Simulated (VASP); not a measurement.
# Th18N23 (a cell with a defect) in VASP: single point with PBEsol

Aim: the single point of Th18N23 (a cell with a defect) with PBEsol.

Everything below comes from runs of VASP 6.6.1. Logs are shortened: lines on timing, memory, paths and dates and some standing lists are left out, and cuts for length are marked.

## 1. The cell of the first run

The cell holds a defect, 41 atoms: a = 7.708 Å, b = 11.562 Å, c = 9.244 Å, α = 77.97°, β = 77.97°, γ = 60.00°.

## 2. Single point, PBEsol, collinear spin

INCAR reads:

```
PREC = Accurate
ENCUT = 520
EDIFF = 1E-7
ISMEAR = -1
SIGMA = 0.01
LREAL = Auto
LASPH = T
NELM = 150
ALGO = Normal
ISIF = 2
LWAVE = F
LCHARG = T
ISPIN = 2
MAGMOM = 0.01 0.01 0.01 0.02 0.02 0.02 0.02 0.01 0.01 0.01 0.01 0.01 0.02 0.01 0.02 0.02 0.01 0.01 0 0 0 0.01 0.01 0 0 0 0.01 0.01 0 0.01 0 0 0.01 0 0 0 0 0 0.01 0 0
LORBIT = 11
NUPDOWN = 1.0
LMAXMIX = 6
GGA = PS
LVHAR = T
NBANDS = 196
KPAR = 2
NCORE = 4
```

KPOINTS reads:

```
Automatic mesh
0
Gamma
  2 2 2
  0.5 0.5 0.5
```

POSCAR reads:

```
Th18N23
1.0
   -3.8539015846      6.6751533520     -0.0000000122
  -11.5617047539      0.0000000000      0.0000000000
   -1.9269507923      1.1125255750      8.9727124543
Th N
18 23
Direct
   -0.0034869229      0.0024509382     -0.0009407385
    0.3942968289      0.2594633876      0.6624488276
    0.1071909282      0.0778118925      0.3318199033
   -0.0033897286      0.3348184870      0.0012394116
    0.3840085007      0.5870672701      0.6988605501
    0.1110272345      0.4095377351      0.3320192980
   -0.0097506891      0.6669544370      0.0080865524
    0.3922069438      0.9204367789      0.6641411079
    0.1011344012      0.7439483131      0.3293546945
    0.5009241525      0.0019299989     -0.0067921241
    0.8923270351      0.2579143939      0.6642269053
    0.6059217553      0.0763463831      0.3331923619
    0.5024536746      0.3318092053      0.0046217792
    0.8933440789      0.5904725522      0.6666353527
    0.6105701411      0.4084896415      0.3291939443
    0.5033683671      0.6669673002      0.0019471900
    0.8999802968      0.9172011088      0.6637474129
    0.6075047220      0.7453980542      0.3330986748
    0.4382031847      0.2856441956      0.4027474738
    0.0649637887      0.0478846612      0.5965639733
    0.3270898798      0.1974386397      0.1302465470
    0.1688926537      0.1349921620      0.8707759253
    0.0677039438      0.3819117121      0.5965565380
    0.3303376900      0.5300352894      0.1465861315
    0.1649740701      0.4780994322      0.8647222979
    0.4348608059      0.9502923086      0.4018733913
    0.0894097743      0.7078305933      0.5824069853
    0.3276518449      0.8668161466      0.1285460889
    0.1667914132      0.7997814767      0.8668728125
    0.9334860981      0.2872384246      0.3966595873
    0.5642017163      0.0460870126      0.6070107484
    0.8004380897      0.2108345035      0.1417114506
    0.6923246009      0.1347735137      0.8679111934
    0.9303746074      0.6237909532      0.3929190702
    0.5567585238      0.3972295788      0.5920935008
    0.7966282362      0.5373776808      0.1439859372
    0.6953390121      0.4649599113      0.8659750123
    0.9366522620      0.9505698465      0.3926734604
    0.5572509164      0.7088521283      0.5920906761
    0.7994964151      0.8725719425      0.1373545970
    0.7044185124      0.7891521632      0.8597636208
```

Potentials or basis: VASP PAW PBE potentials, release 64 (Th, N).

Started as:

```sh
> cat potpaw_PBE.64/Th/POTCAR potpaw_PBE.64/N/POTCAR > POTCAR
> mpirun -np 8 vasp_std > vasp.out
```

OUTCAR:

```text
PREC = Accurate
   ENCUT = 520
   EDIFF = 1E-7
   ISMEAR = -1
   LREAL = Auto
   LASPH = T
   NELM = 150
   ISIF = 2
   ISPIN = 2
   LORBIT = 11
   NUPDOWN = 1.0
   GGA = PS

 ion  position               nearest neighbor table
   1  0.997  0.002  0.999-  33 2.48  22 2.48  29 2.48  32 2.58  40 2.62  28 2.63   9 3.70  11 3.72
                             3 3.73  12 3.74  17 3.76   8 3.77  13 3.81
   2  0.394  0.259  0.662-  31 2.25  23 2.33  19 2.33  35 2.40  12 3.68  10 3.70  15 3.71   6 3.73
                            13 3.78   4 3.80
   3  0.107  0.078  0.332-  30 2.25  38 2.34  26 2.35  20 2.38  11 3.69   4 3.70   1 3.73  17 3.74
                             8 3.75  10 3.78
   4  0.997  0.335  0.001-  22 2.45  37 2.48  36 2.54  32 2.57  25 2.57  21 2.62  15 3.68   3 3.70
                            14 3.71   6 3.72  11 3.75   2 3.80
   5  0.384  0.587  0.699-  35 2.24  27 2.34  39 2.34  25 2.65  37 2.72  29 2.77  13 3.53  16 3.54
                             7 3.59  17 3.79
   6  0.111  0.410  0.332-  34 2.28  30 2.34  19 2.35  23 2.37   7 3.66  13 3.70  14 3.71   4 3.72
                             2 3.73  11 3.73
   7  0.990  0.667  0.008-  25 2.42  41 2.46  40 2.49  29 2.54  36 2.59  24 2.72   5 3.59   9 3.64
                            18 3.65   6 3.66  17 3.75  14 3.76  16 3.76
   8  0.392  0.920  0.664-  39 2.29  31 2.34  20 2.34  26 2.35  18 3.65  16 3.72  10 3.73  12 3.73
                             3 3.75   1 3.77
   9  0.101  0.744  0.329-  38 2.21  34 2.27  27 2.28   7 3.64  17 3.67   1 3.70  14 3.73  16 3.74
                            18 3.79
  10  0.501  0.002  0.993-  21 2.44  40 2.51  28 2.52  41 2.58  33 2.59  22 2.60   2 3.70   8 3.73
                            17 3.74  18 3.75  12 3.76   3 3.78
  11  0.892  0.258  0.664-  20 2.26  23 2.34  30 2.40  35 2.42  22 2.78   3 3.69   1 3.72   6 3.73
                             4 3.75  15 3.76  13 3.78
  12  0.606  0.076  0.333-  19 2.26  26 2.34  38 2.34  31 2.46  21 2.77  13 3.67   2 3.68   8 3.73
                             1 3.74  10 3.76  17 3.77
  13  0.502  0.332  0.005-  33 2.45  32 2.47  24 2.49  21 2.51  37 2.63  25 2.72   5 3.53  15 3.66
                            12 3.67   6 3.70  11 3.78   2 3.78   1 3.81
  14  0.893  0.590  0.667-  23 2.26  27 2.42  39 2.42  34 2.46  25 2.70  37 2.79   6 3.71   4 3.71
                             9 3.73  16 3.75   7 3.76  18 3.76  17 3.80
  15  0.611  0.408  0.329-  30 2.31  19 2.31  35 2.37  24 2.64  36 2.69  32 2.76  13 3.66   4 3.68
                            16 3.68   2 3.71  11 3.76
  16  0.503  0.667  0.002-  28 2.42  36 2.47  37 2.49  24 2.56  41 2.59  29 2.69   5 3.54  15 3.68
                            18 3.71   8 3.72   9 3.74  14 3.75   7 3.76
  17  0.900  0.917  0.664-  27 2.31  20 2.34  31 2.36  38 2.43  29 2.71  41 2.78   9 3.67   3 3.74
                            10 3.74   7 3.75   1 3.76  12 3.77   5 3.79  14 3.80
  18  0.608  0.745  0.333-  26 2.22  34 2.29  39 2.33  40 2.75  28 2.79   7 3.65   8 3.65  16 3.71
                            10 3.75  14 3.76   9 3.79
  19  0.438  0.286  0.403-  12 2.26  15 2.31   2 2.33   6 2.35
  20  0.065  0.048  0.597-  11 2.26   8 2.34  17 2.34   3 2.38
  21  0.327  0.197  0.130-  10 2.44  13 2.51   4 2.62  12 2.77
  22  0.169  0.135  0.871-   4 2.45   1 2.48  10 2.60  11 2.78
  23  0.068  0.382  0.597-  14 2.26   2 2.33  11 2.34   6 2.37
  24  0.330  0.530  0.147-  13 2.49  16 2.56  15 2.64   7 2.72
  25  0.165  0.478  0.865-   7 2.42   4 2.57   5 2.65  14 2.70  13 2.72
  26  0.435  0.950  0.402-  18 2.22  12 2.34   3 2.35   8 2.35
  27  0.089  0.708  0.582-   9 2.28  17 2.31   5 2.34  14 2.42
  28  0.328  0.867  0.129-  16 2.42  10 2.52   1 2.63  18 2.79
  29  0.167  0.800  0.867-   1 2.48   7 2.54  16 2.69  17 2.71   5 2.77
  30  0.933  0.287  0.397-   3 2.25  15 2.31   6 2.34  11 2.40
  31  0.564  0.046  0.607-   2 2.25   8 2.34  17 2.36  12 2.46
  32  0.800  0.211  0.142-  13 2.47   4 2.57   1 2.58  15 2.76
  33  0.692  0.135  0.868-  13 2.45   1 2.48  10 2.59
  34  0.930  0.624  0.393-   9 2.27   6 2.28  18 2.29  14 2.46
  35  0.557  0.397  0.592-   5 2.24  15 2.37   2 2.40  11 2.42
  36  0.797  0.537  0.144-  16 2.47   4 2.54   7 2.59  15 2.69
  37  0.695  0.465  0.866-   4 2.48  16 2.49  13 2.63   5 2.72  14 2.79
  38  0.937  0.951  0.393-   9 2.21  12 2.34   3 2.34  17 2.43
  39  0.557  0.709  0.592-   8 2.29  18 2.33   5 2.34  14 2.42
  40  0.799  0.873  0.137-   7 2.49  10 2.51   1 2.62  18 2.75
  41  0.704  0.789  0.860-   7 2.46  10 2.58  16 2.59  17 2.78

  LATTYP: Found a triclinic cell.
 ALAT       =    21.8062995947
 B/A-ratio  =     0.9842587584
 C/A-ratio  =     1.3196426639
 COS(alpha) =     0.0122123117
 COS(beta)  =     0.6155810112
 COS(gamma) =     0.7938533617

  Lattice vectors:

 A1 = (  11.5617047539,   4.4501022020, -17.9454249208)
 A2 = (   7.7078031692,  -8.9002045020, -17.9454248964)
 A3 = (   9.6347539617,  25.5880878330,  -8.9727125031)

Analysis of symmetry for initial positions (statically):
=====================================================================
 Subroutine PRICEL returns:
 Original cell was already a primitive cell.

 Routine SETGRP: Setting up the symmetry group for a
 triclinic supercell.

[... 188 lines left out ...]
   NELM   =    150;   NELMIN=  2; NELMDL= -5     # of ELM steps
   EDIFF  = 0.1E-06   stopping-criterion for ELM
   LREAL  =      T    real-space projection
   EDIFFG = 0.1E-05   stopping-criterion for IOM
   NSW    =      0    number of steps for IOM
   IBRION =     -1    ionic relax: 0-MD 1-quasi-New 2-CG
   NFREE  =      0    steps in history (QN), initial steepest desc. (CG)
   ISIF   =      2    stress and relaxation
   ISYM   =      2    0-nonsym 1-usesym 2-fastsym
   POTIM  = 0.5000    time-step for ionic-motion
   TEBEG  =    0.0;   TEEND  =   0.0 temperature during run
   PSTRESS=    0.0 pullay stress
   NELECT =     331.0000    total number of electrons
   NUPDOWN=       1.0000    fix difference up-down
   EMIN   =  10.00;   EMAX   =-10.00  energy-range for DOS
   EFERMI =   0.00;   METHOD = LEGACY
   ISMEAR =    -1;   SIGMA  =   0.01  broadening in eV -4-tet -1-fermi 0-gaus
   EFERMI_NEDOS =   21; number of points for ismear=-14 and -15
   IALGO  =     38    algorithm
   IMIX   =      4    mixing-type and parameters
     AMIX     =   0.40;   BMIX     =  1.00
     AMIX_MAG =   1.60;   BMIX_MAG =  1.00
  volume/ion in A,a.u.               =      16.89       113.98
  Fermi-wavevector in a.u.,A,eV,Ry     =   1.280015  2.418878 22.292323  1.638439
  Thomas-Fermi vector in A             =   2.412468
   LORBIT       =     11    0 simple, 1 ext, 2 COOP (PROOUT), +10 PAW based schemes
   GGA     = PS    functional components
   LHFCALC =     F    Hartree Fock is set to
   AEXX    =    0.0000 exact exchange contribution
   IVDW    =     0    specifies the selected vdW correction
   LEPSILON=     F    determine dielectric tensor
   LRPA    =     F    only Hartree local field effects (RPA)
 spin polarized calculation
  energy-cutoff  :      520.00
  volume of cell :      692.48
 maximum number of plane-waves:     18653
 NGX is ok and might be reduce to    60
   NGX = 29   NGY = 43   NGZ = 35

 number of electron     331.0000000 magnetization       0.9999943

 Free energy of the ion-electron system (eV)
  ---------------------------------------------------
  ext. energy  EPLUGINS =         0.00000000
  ---------------------------------------------------
  free energy    TOTEN  =      -411.02363223 eV

  energy without entropy =     -411.02220195  energy(sigma->0) =     -411.02291709

 E-fermi :   7.8495     XC(G=0): -11.4786

 val. band max:        7.9894789704   @ k =   0.2500  -0.2500   0.2500
 cond. band min:       8.0116037661   @ k =  -0.2500   0.2500   0.2500
 fundamental gap:      0.0221247957
 Fermi energy:         8.0161296688

 spin component 1

 k-point     1 :       0.2500    0.2500    0.2500
  band No.  band energies     occupation
      1     -31.4270      1.00000
      2     -31.3866      1.00000
      3     -31.3615      1.00000
      4     -31.3311      1.00000
      5     -31.2555      1.00000
      6     -31.1880      1.00000
[... 709 lines left out ...]
    176       8.9633      0.00000
    177       9.0481      0.00000
 Fermi energy:         7.8494764539

 spin component 2

 k-point     1 :       0.2500    0.2500    0.2500
  band No.  band energies     occupation
      1     -31.4178      1.00000
      2     -31.3783      1.00000
      3     -31.3443      1.00000
      4     -31.3141      1.00000
      5     -31.2377      1.00000
      6     -31.1728      1.00000
[... 709 lines left out ...]
    176       8.9940      0.00000
    177       9.0978      0.00000
 [bands above 177 left out]

------------------------ aborting loop because EDIFF is reached ----------------------------------------

  FORCE on cell =-STRESS in cart. coord.  units (eV):
  Direction    XX          YY          ZZ          XY          YZ          ZX
  --------------------------------------------------------------------------------------
  -------------------------------------------------------------------------------------
  Total       -2.3831049    -11.1346563      2.3449821      6.9721433     -2.9105112     -3.7797885
  in kB       -5.5137475    -25.7620563      5.4255435     16.1313240     -6.7339981     -8.7452295
  external PRESSURE =      -8.6167534 kB  Pullay stress =       0.0000000 kB

 VOLUME and BASIS-vectors are now :
 -----------------------------------------------------------------------------
  energy-cutoff  :      520.00
  volume of cell :      692.48
      direct lattice vectors                 reciprocal lattice vectors
    -3.853901585  6.675153352 -0.000000012     0.000000000  0.149809292 -0.018574837
   -11.561704754  0.000000000  0.000000000    -0.086492435 -0.049936431 -0.012383224
    -1.926950792  1.112525575  8.972712454     0.000000000  0.000000000  0.111449019

 POSITION                                       TOTAL-FORCE (eV/Angst)
 -----------------------------------------------------------------------------------
     -5.79394      7.76336      8.96427         0.158960      0.133187      0.109018
     -5.79593      3.36898      5.94396        -0.510227     -0.299183      0.192163
     -1.95214      1.08467      2.97732         0.557617      0.346336     -0.158325
     -7.71430      6.65391      0.01112        -0.127295     -0.122709     -0.050049
     -9.61410      3.34082      6.27067        -0.548011     -0.301877     -0.200525
     -5.80263      1.11050      2.97911         0.173399      0.139117     -0.058060
[... 33 lines left out ...]
    -13.43428      5.48957      1.23244        -0.223249     -0.093992     -0.028833
    -13.49543      5.65861      7.71441         0.178823      0.052241     -0.070318
 -----------------------------------------------------------------------------------
    total drift:                               -0.001382     -0.002072     -0.003325

  FREE ENERGIE OF THE ION-ELECTRON SYSTEM (eV)
  ---------------------------------------------------
  free  energy   TOTEN  =      -411.0236322292 eV

  energy  without entropy=     -411.0222019470  energy(sigma->0) =     -411.02291709

 total charge

# of ion       s       p       d       f       tot
--------------------------------------------------
    1        2.115   5.870   0.963   0.500   9.448
    2        2.130   5.880   1.116   0.566   9.691
    3        2.130   5.889   1.106   0.572   9.697
    4        2.117   5.875   0.979   0.498   9.469
    5        2.135   5.889   1.112   0.557   9.693
    6        2.131   5.886   1.097   0.574   9.687
[... 33 lines left out ...]
   40        1.252   2.343   0.000   0.000   3.595
   41        1.251   2.345   0.000   0.000   3.596
--------------------------------------------------
tot         67.279 161.192  19.152   9.675 257.299

 magnetization (x)

# of ion       s       p       d       f       tot
--------------------------------------------------
    1        0.001   0.000   0.015   0.006   0.021
    2        0.000   0.000   0.006   0.010   0.017
    3        0.000   0.001   0.004   0.011   0.015
    4        0.002   0.000   0.033   0.011   0.046
    5        0.001   0.001   0.033   0.019   0.054
    6        0.000   0.002   0.009   0.017   0.027
[... 33 lines left out ...]
   40       -0.000   0.000   0.000   0.000   0.000
   41       -0.000  -0.003   0.000   0.000  -0.003
--------------------------------------------------
tot          0.017   0.042   0.285   0.218   0.562
```

Run time: 5.3 min. Hardware: 8 MPI ranks of Intel Xeon 6975P-C (Granite Rapids), shared host; peak memory 0.51 GiB.

What came out:

- Free energy: -411.0236 eV
- Pressure: -0.9 GPa
- Largest force: 0.807 eV/Å
- Net moment: 1.00 μB per cell
- Site moments: Th +0.02, +0.01, +0.05, +0.03, +0.04 (each value once); N +0.00, -0.00, +0.01, -0.01 (each value once) μB
- Valence electrons inside the program's atomic spheres: Th 9.45, 9.69, 9.70, 9.47, 9.51, 9.68, 9.74, 9.64, 9.49, 9.60, 9.62, 9.63, 9.71 (each value once); N 3.76, 3.75, 3.60, 3.59, 3.73 (each value once)

Forces in eV/Å, atoms in the order of the input:
```
Th   0.159  0.133  0.109
Th  -0.510 -0.299  0.192
Th   0.558  0.346 -0.158
Th  -0.127 -0.123 -0.050
Th  -0.548 -0.302 -0.201
Th   0.173  0.139 -0.058
Th  -0.284  0.027  0.047
Th  -0.318 -0.290  0.053
Th   0.269  0.486 -0.442
Th   0.177  0.035  0.124
Th  -0.513 -0.480  0.175
Th   0.466  0.411 -0.112
Th  -0.053  0.064  0.098
Th  -0.470 -0.351  0.026
Th   0.019  0.038 -0.068
Th   0.089 -0.179  0.640
Th  -0.286 -0.249  0.156
Th   0.384  0.100 -0.440
N   -0.301 -0.331 -0.082
N    0.490  0.236  0.179
N   -0.167 -0.148  0.115
N    0.142  0.201 -0.158
N    0.496  0.243  0.057
N    0.038 -0.203 -0.107
N    0.363  0.191 -0.138
N   -0.684 -0.426  0.039
N    0.418  0.132  0.292
N   -0.390 -0.289 -0.003
N    0.041  0.120 -0.211
N   -0.500 -0.054 -0.021
N    0.423  0.243  0.079
N   -0.156 -0.057 -0.136
N    0.148  0.013 -0.138
N    0.026  0.067  0.070
N    0.685  0.314  0.028
N   -0.152  0.156 -0.135
N    0.336  0.173 -0.150
N   -0.746 -0.299  0.069
N    0.349  0.251  0.361
N   -0.223 -0.094 -0.029
N    0.179  0.052 -0.070
```

Stress tensor (GPa, compression positive):
```
-0.55  1.61 -0.87
 1.61 -2.58 -0.67
-0.87 -0.67  0.54
```

Caveat: the k points lie up to 0.43 Å⁻¹ apart; the PAW data sets were made with another functional, which shifts forces and pressure a little; spin-orbit coupling is left out, which moves the levels of the heavy elements; the total moment is fixed, so each spin has its own Fermi level and the state may be an excited one.
